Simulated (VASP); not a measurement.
# CaGe2Rh2 (I4/mmm) in VASP: single point with PBEsol

Aim: the single point of CaGe2Rh2 with PBEsol.

Program: VASP 6.6.1. These are calculated values, not measurements. Logs are shortened: lines on timing, memory, paths and dates and some standing lists are left out, and cuts for length are marked.

## (1) The cell of the first run

The structure is tetragonal, space group I4/mmm (No. 139). The conventional cell has a = 4.116 Å, b = 4.116 Å, c = 10.351 Å, α = 90.00°, β = 90.00°, γ = 90.00°. Within 4.2 Å of Ca (site symmetry 4/mmm) lie 10 Ge at 3.19 to 3.88 Å and 8 Rh at 3.31 Å and 4 Ca at 4.12 Å. Within 3.2 Å of Ge (site symmetry 4mm) lie 4 Rh at 2.43 Å and 1 Ge at 2.60 Å and 4 Ca at 3.19 Å. Within 3.4 Å of Rh (site symmetry -4m2) lie 4 Ge at 2.43 Å and 4 Rh at 2.91 Å and 4 Ca at 3.31 Å.

## (2) Single point, PBEsol

Input file INCAR:

```
PREC = Accurate
ENCUT = 520
EDIFF = 1E-6
ISMEAR = 0
SIGMA = 0.1
LREAL = False
LASPH = True
NELM = 80
ALGO = Fast
ISIF = 2
LWAVE = False
LCHARG = False
GGA = PS
NBANDS = 42
```

Input file KPOINTS:

```
Automatic mesh
0
Gamma
  12 12 12
```

Input file POSCAR:

```
CaGe2Rh2
1.0
   -2.0581420553      2.0581420553      5.1754550179
    2.0581420553     -2.0581420553      5.1754550179
    2.0581420553      2.0581420553     -5.1754550179
Ca Ge Rh
1 2 2
Direct
    0.0000000000      0.0000000000      0.0000000000
    0.3745295737      0.3745295737      0.0000000000
    0.6254704263      0.6254704263      0.0000000000
    0.2500000000      0.7500000000      0.5000000000
    0.7500000000      0.2500000000      0.5000000000
```

Potentials or basis: VASP PAW PBE potentials, release 64 (Ca_sv, Ge_d, Rh_pv).

On the command line:

```console
cat potpaw_PBE.64/Ca_sv/POTCAR potpaw_PBE.64/Ge_d/POTCAR potpaw_PBE.64/Rh_pv/POTCAR > POTCAR
mpirun -np 1 vasp_std > vasp.out
```

OUTCAR:

```text
PREC = Accurate
   ENCUT = 520
   EDIFF = 1E-6
   ISMEAR = 0
   LREAL = False
   LASPH = True
   NELM = 80
   ISIF = 2
   GGA = PS

 ion  position               nearest neighbor table
   1  0.000  0.000  0.000-
   2  0.375  0.375  0.000-   4 2.43   5 2.43   4 2.43   5 2.43   3 2.60
   3  0.625  0.625  0.000-   4 2.43   5 2.43   4 2.43   5 2.43   2 2.60
   4  0.250  0.750  0.500-   2 2.43   3 2.43   2 2.43   3 2.43   5 2.91   5 2.91   5 2.91   5 2.91

   5  0.750  0.250  0.500-   2 2.43   3 2.43   2 2.43   3 2.43   4 2.91   4 2.91   4 2.91   4 2.91

  LATTYP: Found a body centered tetragonal cell.
 ALAT       =     4.1162841106
 C/A-ratio  =     2.5146247824

  Lattice vectors:

 A1 = (  -2.0581420553,   2.0581420553,   5.1754550179)
 A2 = (   2.0581420553,  -2.0581420553,   5.1754550179)
 A3 = (   2.0581420553,   2.0581420553,  -5.1754550179)

Analysis of symmetry for initial positions (statically):
=====================================================================
 Subroutine PRICEL returns:
 Original cell was already a primitive cell.

 Routine SETGRP: Setting up the symmetry group for a
 body centered tetragonal supercell.

 Subroutine GETGRP returns: Found 16 space group operations
 (whereof 16 operations were pure point group operations)
 out of a pool of 16 trial point group operations.

The static configuration has the point symmetry D_4h.

Analysis of symmetry for dynamics (positions and initial velocities):
=====================================================================
 Subroutine PRICEL returns:
 Original cell was already a primitive cell.

 Routine SETGRP: Setting up the symmetry group for a
 body centered tetragonal supercell.

 Subroutine GETGRP returns: Found 16 space group operations
 (whereof 16 operations were pure point group operations)
 out of a pool of 16 trial point group operations.

The dynamic configuration has the point symmetry D_4h.

 Subroutine INISYM returns: Found 16 space group operations
 (whereof 16 operations are pure point group operations),
 and found     1 'primitive' translations

----------------------------------------------------------------------------------------

                                     Primitive cell

  volume of cell :      87.6918

  direct lattice vectors                    reciprocal lattice vectors
    -2.058142055  2.058142055  5.175455018     0.000000000  0.242937556  0.096609863
     2.058142055 -2.058142055  5.175455018     0.242937556  0.000000000  0.096609863
     2.058142055  2.058142055 -5.175455018     0.242937556  0.242937556  0.000000000
[... 95 lines left out ...]
   NFREE  =      0    steps in history (QN), initial steepest desc. (CG)
   ISIF   =      2    stress and relaxation
   ISYM   =      2    0-nonsym 1-usesym 2-fastsym
   POTIM  = 0.5000    time-step for ionic-motion
   TEBEG  =    0.0;   TEEND  =   0.0 temperature during run
   PSTRESS=    0.0 pullay stress
   NELECT =      68.0000    total number of electrons
   NUPDOWN=      -1.0000    fix difference up-down
   EMIN   =  10.00;   EMAX   =-10.00  energy-range for DOS
   EFERMI =   0.00;   METHOD = LEGACY
   ISMEAR =     0;   SIGMA  =   0.10  broadening in eV -4-tet -1-fermi 0-gaus
   EFERMI_NEDOS =   21; number of points for ismear=-14 and -15
   IALGO  =     68    algorithm
   IMIX   =      4    mixing-type and parameters
     AMIX     =   0.40;   BMIX     =  1.00
     AMIX_MAG =   1.60;   BMIX_MAG =  1.00
  volume/ion in A,a.u.               =      17.54       118.35
  Fermi-wavevector in a.u.,A,eV,Ry     =   1.504035  2.842215 30.778045  2.262123
  Thomas-Fermi vector in A             =   2.615068
   LORBIT       =      0    0 simple, 1 ext, 2 COOP (PROOUT), +10 PAW based schemes
   GGA     = PS    functional components
   LHFCALC =     F    Hartree Fock is set to
   AEXX    =    0.0000 exact exchange contribution
   IVDW    =     0    specifies the selected vdW correction
   LEPSILON=     F    determine dielectric tensor
   LRPA    =     F    only Hartree local field effects (RPA)
 non-spin polarized calculation
 RMM-DIIS sequential band-by-band and
 Gauss-broadening in eV      SIGMA  =   0.10
  energy-cutoff  :      520.00
  volume of cell :       87.69
 maximum number of plane-waves:      2387
 NGX is ok and might be reduce to    48
   NGX = 23   NGY = 23   NGZ = 23

 number of electron      67.9999997 magnetization

 Free energy of the ion-electron system (eV)
  ---------------------------------------------------
  ext. energy  EPLUGINS =         0.00000000
  ---------------------------------------------------
  free energy    TOTEN  =       -32.40942470 eV

  energy without entropy =      -32.40126045  energy(sigma->0) =      -32.40534258

 E-fermi :   7.6176     XC(G=0): -11.8516

 val. band max:        7.5931047745   @ k =  -0.2500  -0.3333   0.2500
 cond. band min:       7.6185503723   @ k =   0.5000   0.5000   0.1667
 fundamental gap:      0.0254455978
 Fermi energy:         7.6176213119

 k-point     1 :       0.0000    0.0000    0.0000
  band No.  band energies     occupation
      1     -38.9249      2.00000
      2     -38.9249      2.00000
      3     -38.7605      2.00000
      4     -38.7605      2.00000
      5     -38.7208      2.00000
      6     -38.6836      2.00000
[... 1069 lines left out ...]
     41      12.4965      0.00000
     42      12.7128      0.00000

 [... further k-points ...]

------------------------ aborting loop because EDIFF is reached ----------------------------------------

  FORCE on cell =-STRESS in cart. coord.  units (eV):
  Direction    XX          YY          ZZ          XY          YZ          ZX
  --------------------------------------------------------------------------------------
  -------------------------------------------------------------------------------------
  Total        0.0869655      0.0869655      0.0591163      0.0000000      0.0000000      0.0000000
  in kB        1.5889065      1.5889065      1.0800871      0.0000000      0.0000000      0.0000000
  external PRESSURE =       1.4193001 kB  Pullay stress =       0.0000000 kB

 VOLUME and BASIS-vectors are now :
 -----------------------------------------------------------------------------
  energy-cutoff  :      520.00
  volume of cell :       87.69
      direct lattice vectors                 reciprocal lattice vectors
    -2.058142055  2.058142055  5.175455018     0.000000000  0.242937556  0.096609863
     2.058142055 -2.058142055  5.175455018     0.242937556  0.000000000  0.096609863
     2.058142055  2.058142055 -5.175455018     0.242937556  0.242937556  0.000000000

 POSITION                                       TOTAL-FORCE (eV/Angst)
 -----------------------------------------------------------------------------------
      0.00000      0.00000      0.00000         0.000000      0.000000      0.000000
      0.00000      0.00000      3.87672        -0.000000     -0.000000      0.012359
      0.00000      0.00000      6.47419         0.000000      0.000000     -0.012359
      2.05814     -0.00000      2.58773         0.000000      0.000000      0.000000
     -0.00000      2.05814      2.58773         0.000000      0.000000     -0.000000
 -----------------------------------------------------------------------------------
    total drift:                                0.000000     -0.000000      0.000000

  FREE ENERGIE OF THE ION-ELECTRON SYSTEM (eV)
  ---------------------------------------------------
  free  energy   TOTEN  =       -32.4094247034 eV

  energy  without entropy=      -32.4012604523  energy(sigma->0) =      -32.40534258
```

OSZICAR:

```text
N       E                     dE             d eps       ncg     rms          rms(c)
DAV:   1     0.808030084698E+03    0.80803E+03   -0.36154E+04 18288   0.372E+03
DAV:   2     0.773783988382E+02   -0.73065E+03   -0.71005E+03 13708   0.865E+02
DAV:   3    -0.269362869867E+02   -0.10431E+03   -0.10126E+03 14588   0.216E+02
[... 33 lines left out ...]
RMM:  37    -0.324094210547E+02   -0.41351E-06   -0.17353E-05 15009   0.142E-02    0.173E-02
RMM:  38    -0.324094220940E+02   -0.10393E-05   -0.16100E-05 14390   0.126E-02    0.125E-02
RMM:  39    -0.324094230295E+02   -0.93548E-06   -0.11424E-05 13795   0.117E-02    0.817E-03
RMM:  40    -0.324094240197E+02   -0.99029E-06   -0.10389E-05 13453   0.102E-02    0.567E-03
RMM:  41    -0.324094247034E+02   -0.68369E-06   -0.74202E-06 12796   0.920E-03
   1 F= -.32409425E+02 E0= -.32405343E+02  d E =-.816425E-02
```

Run time: 28 min. Hardware: 1 thread of Intel Xeon 6975P-C (Granite Rapids), shared host; peak memory 0.74 GiB.

Results:

| Quantity | Value |
| --- | --- |
| Free energy | -32.4094 eV |
| Pressure | 0.1 GPa |
| Largest force | 0.012 eV/Å |
| Band gap on the k mesh | zero (bands 34 and 35 overlap by 1.91 eV) |

Forces in eV/Å, atoms in the order of the input:
```
Ca   0.000  0.000  0.000
Ge   0.000  0.000  0.012
Ge   0.000  0.000 -0.012
Rh   0.000  0.000  0.000
Rh   0.000  0.000  0.000
```

Levels at points of the mesh, in eV from the Fermi level:
```csv
k point,band 31,band 32,band 33,band 34,band 35,band 36,band 37,band 38
"(0.00, 0.00, 0.00)",-1.35,-1.06,-0.22,-0.22,0.03,0.97,2.69,2.69
"(0.50, 0.00, 0.00)",-2.39,-2.36,-1.86,-0.84,0.90,2.30,2.51,3.75
"(0.50, 0.50, 0.00)",-2.60,-1.50,-1.47,-1.46,-0.58,0.51,0.89,2.82
"(0.50, 0.50, 0.50)",-1.06,-0.33,-0.33,0.03,0.88,2.16,3.04,3.68
```

Caveat: the PAW data sets were made with another functional, which shifts forces and pressure a little.

The gap in the log of VASP goes by the Fermi energy; the results here count the filled bands.